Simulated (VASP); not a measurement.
# CSO (R3m) in VASP: a series of runs

The runs below take CSO through single point, with PBEsol.

Everything below comes from runs of VASP 6.6.1. Logs are shortened: lines on timing, memory, paths and dates and some standing lists are left out, and cuts for length are marked.

## 1. The cell of the first run

The structure is trigonal, space group R3m (No. 160). Conventional cell: a = 6.423 Å, b = 6.423 Å, c = 6.374 Å, α = 90.00°, β = 90.00°, γ = 120.00°. C (site symmetry 3m) has 1 O at 1.24 Å and 1 S at 1.64 Å within 1.7 Å. S (site symmetry 3m) has 1 C at 1.64 Å within 2.2 Å. O (site symmetry 3m) has 1 C at 1.24 Å within 1.7 Å.

## 2. Single point, PBEsol (strain -0.025 along x and y, +0.050 along z)

The input, INCAR:

```
SYSTEM = CSO
PREC = Accurate ; ENCUT = 600
EDIFF = 1E-6 ; ISMEAR = 0
SIGMA = 0.05 ; LREAL = .FALSE.
LASPH = .TRUE. ; NELM = 120
ALGO = Normal ; ISIF = 2
LWAVE = .FALSE. ; LCHARG = .FALSE.
GGA = PS ; NBANDS = 15
GGA_COMPAT = .FALSE.
```

The input, KPOINTS:

```
Automatic mesh
0
G
  6 6 6
  0 0 0
```

The input, POSCAR:

```
CSO
1.0
    3.2116393000      1.8542408144      2.1246955571
   -3.2116393000      1.8542408144      2.1246955571
    0.0000000000     -3.7084816288      2.1246955571
C S O
1 1 1
Direct
    0.7977030000      0.7977030000      0.7977030000
    0.5410040000      0.5410040000      0.5410040000
    0.9914930000      0.9914930000      0.9914930000
```

Potentials or basis: VASP PAW PBE potentials, release 64 (C, S, O).

On the command line:

```bash
cat potpaw_PBE.64/C/POTCAR potpaw_PBE.64/S/POTCAR potpaw_PBE.64/O/POTCAR > POTCAR
mpirun -np 1 vasp_std > vasp.out
```

OUTCAR:

```text
SYSTEM = CSO
   PREC = Accurate
   ENCUT = 600
   EDIFF = 1E-6
   ISMEAR = 0
   LREAL = .FALSE.
   LASPH = .TRUE.
   NELM = 120
   ISIF = 2
   GGA = PS

 ion  position               nearest neighbor table
   1  0.798  0.798  0.798-   3 1.24   2 1.64
   2  0.541  0.541  0.541-   1 1.64
   3  0.991  0.991  0.991-   1 1.24

  LATTYP: Found a trigonal (rhomboedric) cell.
 ALAT       =     4.2740106693
 COS(alpha) =    -0.1293077771

  Lattice vectors:

 A1 = (   3.2116393000,   1.8542408144,   2.1246955571)
 A2 = (  -3.2116393000,   1.8542408144,   2.1246955571)
 A3 = (   0.0000000000,  -3.7084816288,   2.1246955571)

Analysis of symmetry for initial positions (statically):
=====================================================================
 Subroutine PRICEL returns:
 Original cell was already a primitive cell.

 Routine SETGRP: Setting up the symmetry group for a
 trigonal (rhombohedral) supercell.

 Subroutine GETGRP returns: Found  6 space group operations
 (whereof  6 operations were pure point group operations)
 out of a pool of 12 trial point group operations.

The static configuration has the point symmetry C_3v.

Analysis of symmetry for dynamics (positions and initial velocities):
=====================================================================
 Subroutine PRICEL returns:
 Original cell was already a primitive cell.

 Routine SETGRP: Setting up the symmetry group for a
 trigonal (rhombohedral) supercell.

 Subroutine GETGRP returns: Found  6 space group operations
 (whereof  6 operations were pure point group operations)
 out of a pool of 12 trial point group operations.

The dynamic configuration has the point symmetry C_3v.

 Subroutine INISYM returns: Found  6 space group operations
 (whereof  6 operations are pure point group operations),
 and found     1 'primitive' translations

----------------------------------------------------------------------------------------

                                     Primitive cell

  volume of cell :      75.9173

  direct lattice vectors                    reciprocal lattice vectors
     3.211639300  1.854240814  2.124695557     0.155683734  0.089884046  0.156885222
    -3.211639300  1.854240814  2.124695557    -0.155683734  0.089884046  0.156885222
     0.000000000 -3.708481629  2.124695557     0.000000000 -0.179768092  0.156885222

  length of vectors
     4.274010669  4.274010669  4.274010669     0.238599119  0.238599119  0.238599119

  position of ions in fractional coordinates (direct lattice)
     0.797703000  0.797703000  0.797703000
     0.541004000  0.541004000  0.541004000
     0.991493000  0.991493000  0.991493000

  ion indices of the primitive-cell ions
   primitive index   ion index
                 1           1
                 2           2
                 3           3

----------------------------------------------------------------------------------------

 KPOINTS: Automatic mesh

Automatic generation of k-mesh.
 Grid dimensions read from file:
 generate k-points for:    6    6    6

 Generating k-lattice:

  Cartesian coordinates                     Fractional coordinates (reciprocal lattice)
     0.025947289  0.014980674  0.026147537     0.166666667  0.000000000  0.000000000
    -0.025947289  0.014980674  0.026147537     0.000000000  0.166666667  0.000000000
     0.000000000 -0.029961349  0.026147537     0.000000000  0.000000000  0.166666667

  Length of vectors
     0.039766520  0.039766520  0.039766520

  Shift w.r.t. Gamma in fractional coordinates (k-lattice)
     0.000000000  0.000000000  0.000000000

 Subroutine IBZKPT returns following result:
 ===========================================

 Found     32 irreducible k-points:

 Following reciprocal coordinates:
            Coordinates               Weight
  0.000000  0.000000  0.000000      1.000000
  0.166667  0.000000  0.000000      6.000000
  0.333333  0.000000 -0.000000      6.000000
  0.500000  0.000000  0.000000      3.000000
  0.166667  0.166667  0.000000      6.000000
  0.333333  0.166667  0.000000     12.000000
[... 16 lines left out ...]
  0.500000  0.500000  0.166667      6.000000
 -0.333333  0.500000  0.166667     12.000000
 [... further k-points ...]
   k-points           NKPTS =     32   k-points in BZ     NKDIM =     32   number of bands    NBANDS=     15
   number of dos      NEDOS =    301   number of ions     NIONS =      3
   total plane-waves  NPLWV =  46656
   dimension x,y,z NGX =    36 NGY =   36 NGZ =   36
   dimension x,y,z NGXF=    72 NGYF=   72 NGZF=   72
   ions per type =               1   1   1
   NGX,Y,Z   is equivalent  to a cutoff of  14.00, 14.00, 14.00 a.u.
   NGXF,Y,Z  is equivalent  to a cutoff of  28.01, 28.01, 28.01 a.u.
 SYSTEM =  CSO
   PREC   = accura    normal or accurate (medium, high low for compatibility)
   ISTART =      0    job   : 0-new  1-cont  2-samecut
   ICHARG =      2    charge: 1-file 2-atom 10-const
   ISPIN  =      1    spin polarized calculation?
   LNONCOLLINEAR =      F non collinear calculations
   LSORBIT =      F    spin-orbit coupling
   LASPH  =      T    aspherical Exc in radial PAW
   ENCUT  =  600.0 eV  44.10 Ry    6.64 a.u.   8.54  8.54  8.54*2*pi/ulx,y,z
   NELM   =    120;   NELMIN=  2; NELMDL= -5     # of ELM steps
   EDIFF  = 0.1E-05   stopping-criterion for ELM
   LREAL  =      F    real-space projection
   EDIFFG = 0.1E-04   stopping-criterion for IOM
   NSW    =      0    number of steps for IOM
   IBRION =     -1    ionic relax: 0-MD 1-quasi-New 2-CG
   NFREE  =      0    steps in history (QN), initial steepest desc. (CG)
   ISIF   =      2    stress and relaxation
   ISYM   =      2    0-nonsym 1-usesym 2-fastsym
   POTIM  = 0.5000    time-step for ionic-motion
   TEBEG  =    0.0;   TEEND  =   0.0 temperature during run
   PSTRESS=    0.0 pullay stress
   NELECT =      16.0000    total number of electrons
   NUPDOWN=      -1.0000    fix difference up-down
   EMIN   =  10.00;   EMAX   =-10.00  energy-range for DOS
   EFERMI =   0.00;   METHOD = LEGACY
   ISMEAR =     0;   SIGMA  =   0.05  broadening in eV -4-tet -1-fermi 0-gaus
   EFERMI_NEDOS =   21; number of points for ismear=-14 and -15
   IALGO  =     38    algorithm
   IMIX   =      4    mixing-type and parameters
     AMIX     =   0.40;   BMIX     =  1.00
     AMIX_MAG =   1.60;   BMIX_MAG =  1.00
  volume/ion in A,a.u.               =      25.31       170.77
  Fermi-wavevector in a.u.,A,eV,Ry     =   0.974244  1.841055 12.913996  0.949152
  Thomas-Fermi vector in A             =   2.104689
   LORBIT       =      0    0 simple, 1 ext, 2 COOP (PROOUT), +10 PAW based schemes
   GGA     = PS    functional components
   LHFCALC =     F    Hartree Fock is set to
   AEXX    =    0.0000 exact exchange contribution
   IVDW    =     0    specifies the selected vdW correction
   LEPSILON=     F    determine dielectric tensor
   LRPA    =     F    only Hartree local field effects (RPA)
 non-spin polarized calculation
 Gauss-broadening in eV      SIGMA  =   0.05
  energy-cutoff  :      600.00
  volume of cell :       75.92
 maximum number of plane-waves:      2560
 NGX is ok and might be reduce to    36
   NGX = 17   NGY = 17   NGZ = 17

 number of electron      16.0000000 magnetization

 Free energy of the ion-electron system (eV)
  ---------------------------------------------------
  ext. energy  EPLUGINS =         0.00000000
  ---------------------------------------------------
  free energy    TOTEN  =       -20.28125035 eV

  energy without entropy =      -20.28125035  energy(sigma->0) =      -20.28125035

 E-fermi :  -2.3440     XC(G=0):  -6.9067

 val. band max:       -2.5862903052   @ k =   0.5000   0.0000   0.0000
 cond. band min:       1.7656152097   @ k =   0.5000   0.0000   0.0000
 fundamental gap:      4.3519055149
 Fermi energy:        -2.3440116803

 k-point     1 :       0.0000    0.0000    0.0000
  band No.  band energies     occupation
      1     -22.9980      2.00000
      2     -15.4965      2.00000
      3      -9.0806      2.00000
      4      -6.6888      2.00000
      5      -6.2384      2.00000
      6      -6.2384      2.00000
      7      -2.7691      2.00000
      8      -2.7691      2.00000
      9       1.7871      0.00000
     10       1.7871      0.00000
     11       2.6015      0.00000
     12       5.5300      0.00000
     13       8.9525      0.00000
     14       8.9525      0.00000
     15      10.6090      0.00000

 k-point     2 :       0.1667    0.0000    0.0000
  band No.  band energies     occupation
      1     -22.9954      2.00000
      2     -15.4918      2.00000
      3      -9.0202      2.00000
      4      -6.8091      2.00000
      5      -6.3078      2.00000
      6      -6.2412      2.00000
      7      -2.8426      2.00000
      8      -2.7247      2.00000
      9       1.7841      0.00000
     10       1.9050      0.00000
     11       3.0259      0.00000
     12       5.5041      0.00000
     13       8.5212      0.00000
     14       8.7489      0.00000
     15      10.3598      0.00000

 k-point     3 :       0.3333    0.0000   -0.0000
  band No.  band energies     occupation
      1     -22.9901      2.00000
      2     -15.4823      2.00000
      3      -8.8768      2.00000
      4      -7.0878      2.00000
      5      -6.4189      2.00000
      6      -6.2468      2.00000
      7      -2.9788      2.00000
      8      -2.6334      2.00000
      9       1.7735      0.00000
     10       2.1972      0.00000
     11       3.9403      0.00000
     12       5.5179      0.00000
     13       7.7065      0.00000
     14       7.9076      0.00000
     15      10.3041      0.00000

 k-point     4 :       0.5000    0.0000    0.0000
  band No.  band energies     occupation
      1     -22.9875      2.00000
      2     -15.4776      2.00000
      3      -8.7877      2.00000
      4      -7.2477      2.00000
      5      -6.4656      2.00000
      6      -6.2494      2.00000
      7      -3.0424      2.00000
      8      -2.5863      2.00000
      9       1.7656      0.00000
     10       2.3539      0.00000
     11       4.5148      0.00000
     12       5.7006      0.00000
     13       6.8125      0.00000
     14       7.6654      0.00000
     15      10.2228      0.00000
[... 307 lines left out ...]
 k-point    22 :      -0.1667    0.3333    0.1667
  band No.  band energies     occupation
      1     -22.9859      2.00000
      2     -15.4604      2.00000
      3      -8.9029      2.00000
      4      -7.0636      2.00000
      5      -6.4769      2.00000
      6      -6.3552      2.00000
      7      -2.9740      2.00000
      8      -2.7271      2.00000
      9       1.9217      0.00000
     10       2.2970      0.00000
     11       4.1183      0.00000
     12       5.6376      0.00000
     13       7.3640      0.00000
     14       8.6283      0.00000
     15       8.9239      0.00000

 k-point    23 :       0.5000    0.5000    0.1667
  band No.  band energies     occupation
      1     -22.9774      2.00000
      2     -15.4103      2.00000
      3      -9.0560      2.00000
      4      -6.8743      2.00000
      5      -6.7707      2.00000
      6      -6.4099      2.00000
      7      -2.8647      2.00000
      8      -2.8539      2.00000
      9       2.0214      0.00000
     10       2.3333      0.00000
     11       3.7324      0.00000
     12       6.4075      0.00000
     13       7.8880      0.00000
     14       8.4570      0.00000
     15       9.1769      0.00000

 k-point    24 :      -0.3333    0.5000    0.1667
  band No.  band energies     occupation
      1     -22.9794      2.00000
      2     -15.4282      2.00000
      3      -8.9260      2.00000
      4      -7.0606      2.00000
      5      -6.6671      2.00000
      6      -6.4007      2.00000
      7      -2.9686      2.00000
      8      -2.8129      2.00000
      9       2.0780      0.00000
     10       2.4285      0.00000
     11       4.1025      0.00000
     12       6.2744      0.00000
     13       7.3513      0.00000
     14       8.0333      0.00000
     15       9.3557      0.00000

 [... further k-points ...]

------------------------ aborting loop because EDIFF is reached ----------------------------------------

  FORCE on cell =-STRESS in cart. coord.  units (eV):
  Direction    XX          YY          ZZ          XY          YZ          ZX
  --------------------------------------------------------------------------------------
  -------------------------------------------------------------------------------------
  Total       -0.0304356     -0.0304356    -11.9397568     -0.0000000      0.0000000      0.0000000
  in kB       -0.6423211     -0.6423211   -251.9794967     -0.0000000      0.0000000      0.0000000
  external PRESSURE =     -84.4213796 kB  Pullay stress =       0.0000000 kB

 VOLUME and BASIS-vectors are now :
 -----------------------------------------------------------------------------
  energy-cutoff  :      600.00
  volume of cell :       75.92
      direct lattice vectors                 reciprocal lattice vectors
     3.211639300  1.854240814  2.124695557     0.155683734  0.089884046  0.156885222
    -3.211639300  1.854240814  2.124695557    -0.155683734  0.089884046  0.156885222
     0.000000000 -3.708481629  2.124695557     0.000000000 -0.179768092  0.156885222

 POSITION                                       TOTAL-FORCE (eV/Angst)
 -----------------------------------------------------------------------------------
      0.00000      0.00000      5.08463         0.000000     -0.000000      1.785630
      0.00000      0.00000      3.44841         0.000000      0.000000      3.306895
      0.00000      0.00000      6.31986         0.000000      0.000000     -5.092525
 -----------------------------------------------------------------------------------
    total drift:                                0.000000     -0.000000     -0.000887

  FREE ENERGIE OF THE ION-ELECTRON SYSTEM (eV)
  ---------------------------------------------------
  free  energy   TOTEN  =       -20.2812503466 eV

  energy  without entropy=      -20.2812503466  energy(sigma->0) =      -20.28125035
```

Wall time 26 s (1 thread of Intel Xeon (Emerald Rapids), shared host); peak memory 0.22 GiB.

Results:

| Item | Value |
| --- | --- |
| Free energy | -20.2813 eV |
| Pressure | -8.4 GPa |
| Largest force | 5.093 eV/Å |
| Band gap on the k mesh | 4.35 eV |

Forces in eV/Å, atoms in the order of the input:
```
C    0.000  0.000  1.786
S    0.000  0.000  3.307
O    0.000  0.000 -5.093
```

Levels at points of the mesh, in eV from the valence-band top:
| k point | band 6 | band 7 | band 8 | band 9 | band 10 | band 11 |
| --- | --- | --- | --- | --- | --- | --- |
| (0.00, 0.00, 0.00) | -3.65 | -0.18 | -0.18 | 4.37 | 4.37 | 5.19 |
| (0.50, 0.00, 0.00) | -3.66 | -0.46 | 0.00 | 4.35 | 4.94 | 7.10 |
| (0.50, 0.50, 0.00) | -3.74 | -0.19 | -0.19 | 4.42 | 4.85 | 6.19 |
| (0.50, 0.50, 0.50) | -4.06 | -0.51 | -0.51 | 5.14 | 5.14 | 6.58 |

Caveat: the cell differs from its parent crystal (strain -0.025 along x and y, +0.050 along z); the stress differs along the axes, from -25 to -0 GPa; this functional lacks dispersion, which holds the molecules together, so the pressure and a relaxed volume are unreliable; the PAW data sets were made with another functional, which shifts forces and pressure a little. A k mesh can miss the band edges.

## 3. Single point, PBEsol (strain +0.000 along x and y, -0.025 along z)

The input, INCAR:

```
  PREC = Accurate
  ENCUT = 600
  EDIFF = 1E-6
  ISMEAR = 0
  SIGMA = 0.05
  LREAL = False
  LASPH = True
  NELM = 120
  ALGO = Normal
  ISIF = 2
  LWAVE = False
  LCHARG = False
  GGA = PS
  NBANDS = 15
  GGA_COMPAT = False
```

The input, KPOINTS:

```
Automatic mesh
0
Gamma
  6 6 6
```

The input, POSCAR:

```
CSO
1.0
    3.2939890256      1.9017854507      1.9729315887
   -3.2939890256      1.9017854507      1.9729315887
    0.0000000000     -3.8035709013      1.9729315888
C S O
1 1 1
Direct
    0.7977030000      0.7977030000      0.7977030000
    0.5410040000      0.5410040000      0.5410040000
    0.9914930000      0.9914930000      0.9914930000
```

Potentials or basis: VASP PAW PBE potentials, release 64 (C, S, O).

On the command line:

```bash
cat potpaw_PBE.64/C/POTCAR potpaw_PBE.64/S/POTCAR potpaw_PBE.64/O/POTCAR > POTCAR
mpirun -np 1 vasp_std > vasp.out
```

It took 25 s on 1 thread of Intel Xeon 8481C, shared host; peak memory 0.22 GiB.

It converged, with:

```
Free energy            : -20.5193 eV
Pressure               : 4.7 GPa
Largest force          : 3.082 eV/Å
Band gap on the k mesh : 5.14 eV (least direct gap 5.26 eV)
```

Forces on the atoms (eV/Å):
```
C    0.000  0.000 -0.982
S    0.000  0.000 -2.100
O    0.000  0.000  3.082
```

Stress tensor (GPa, compression positive):
```
-0.18  0.00  0.00
 0.00 -0.18  0.00
 0.00  0.00 14.37
```

Levels at points of the mesh, in eV from the valence-band top:
| k point | band 4 | band 5 | band 6 | band 7 | band 8 | band 9 | band 10 | band 11 | band 12 | band 13 |
| --- | --- | --- | --- | --- | --- | --- | --- | --- | --- | --- |
| (0.00, 0.00, 0.00) | -4.38 | -4.38 | -3.97 | -0.12 | -0.12 | 5.22 | 5.22 | 5.77 | 9.01 | 11.77 |
| (0.50, 0.00, 0.00) | -4.83 | -4.40 | -4.38 | -0.44 | 0.00 | 5.41 | 5.79 | 8.15 | 8.98 | 9.57 |
| (0.50, 0.50, 0.00) | -4.85 | -4.48 | -4.05 | -0.17 | -0.13 | 5.23 | 5.52 | 7.49 | 8.89 | 10.73 |
| (0.50, 0.50, 0.50) | -4.71 | -4.71 | -4.49 | -0.50 | -0.50 | 6.01 | 6.01 | 8.10 | 9.63 | 9.63 |

Caveat: the cell differs from its parent crystal (strain +0.000 along x and y, -0.025 along z); the stress differs along the axes, from -0 to 14 GPa; this functional lacks dispersion, which holds the molecules together, so the pressure and a relaxed volume are unreliable; the PAW data sets were made with another functional, which shifts forces and pressure a little. A k mesh can miss the band edges.
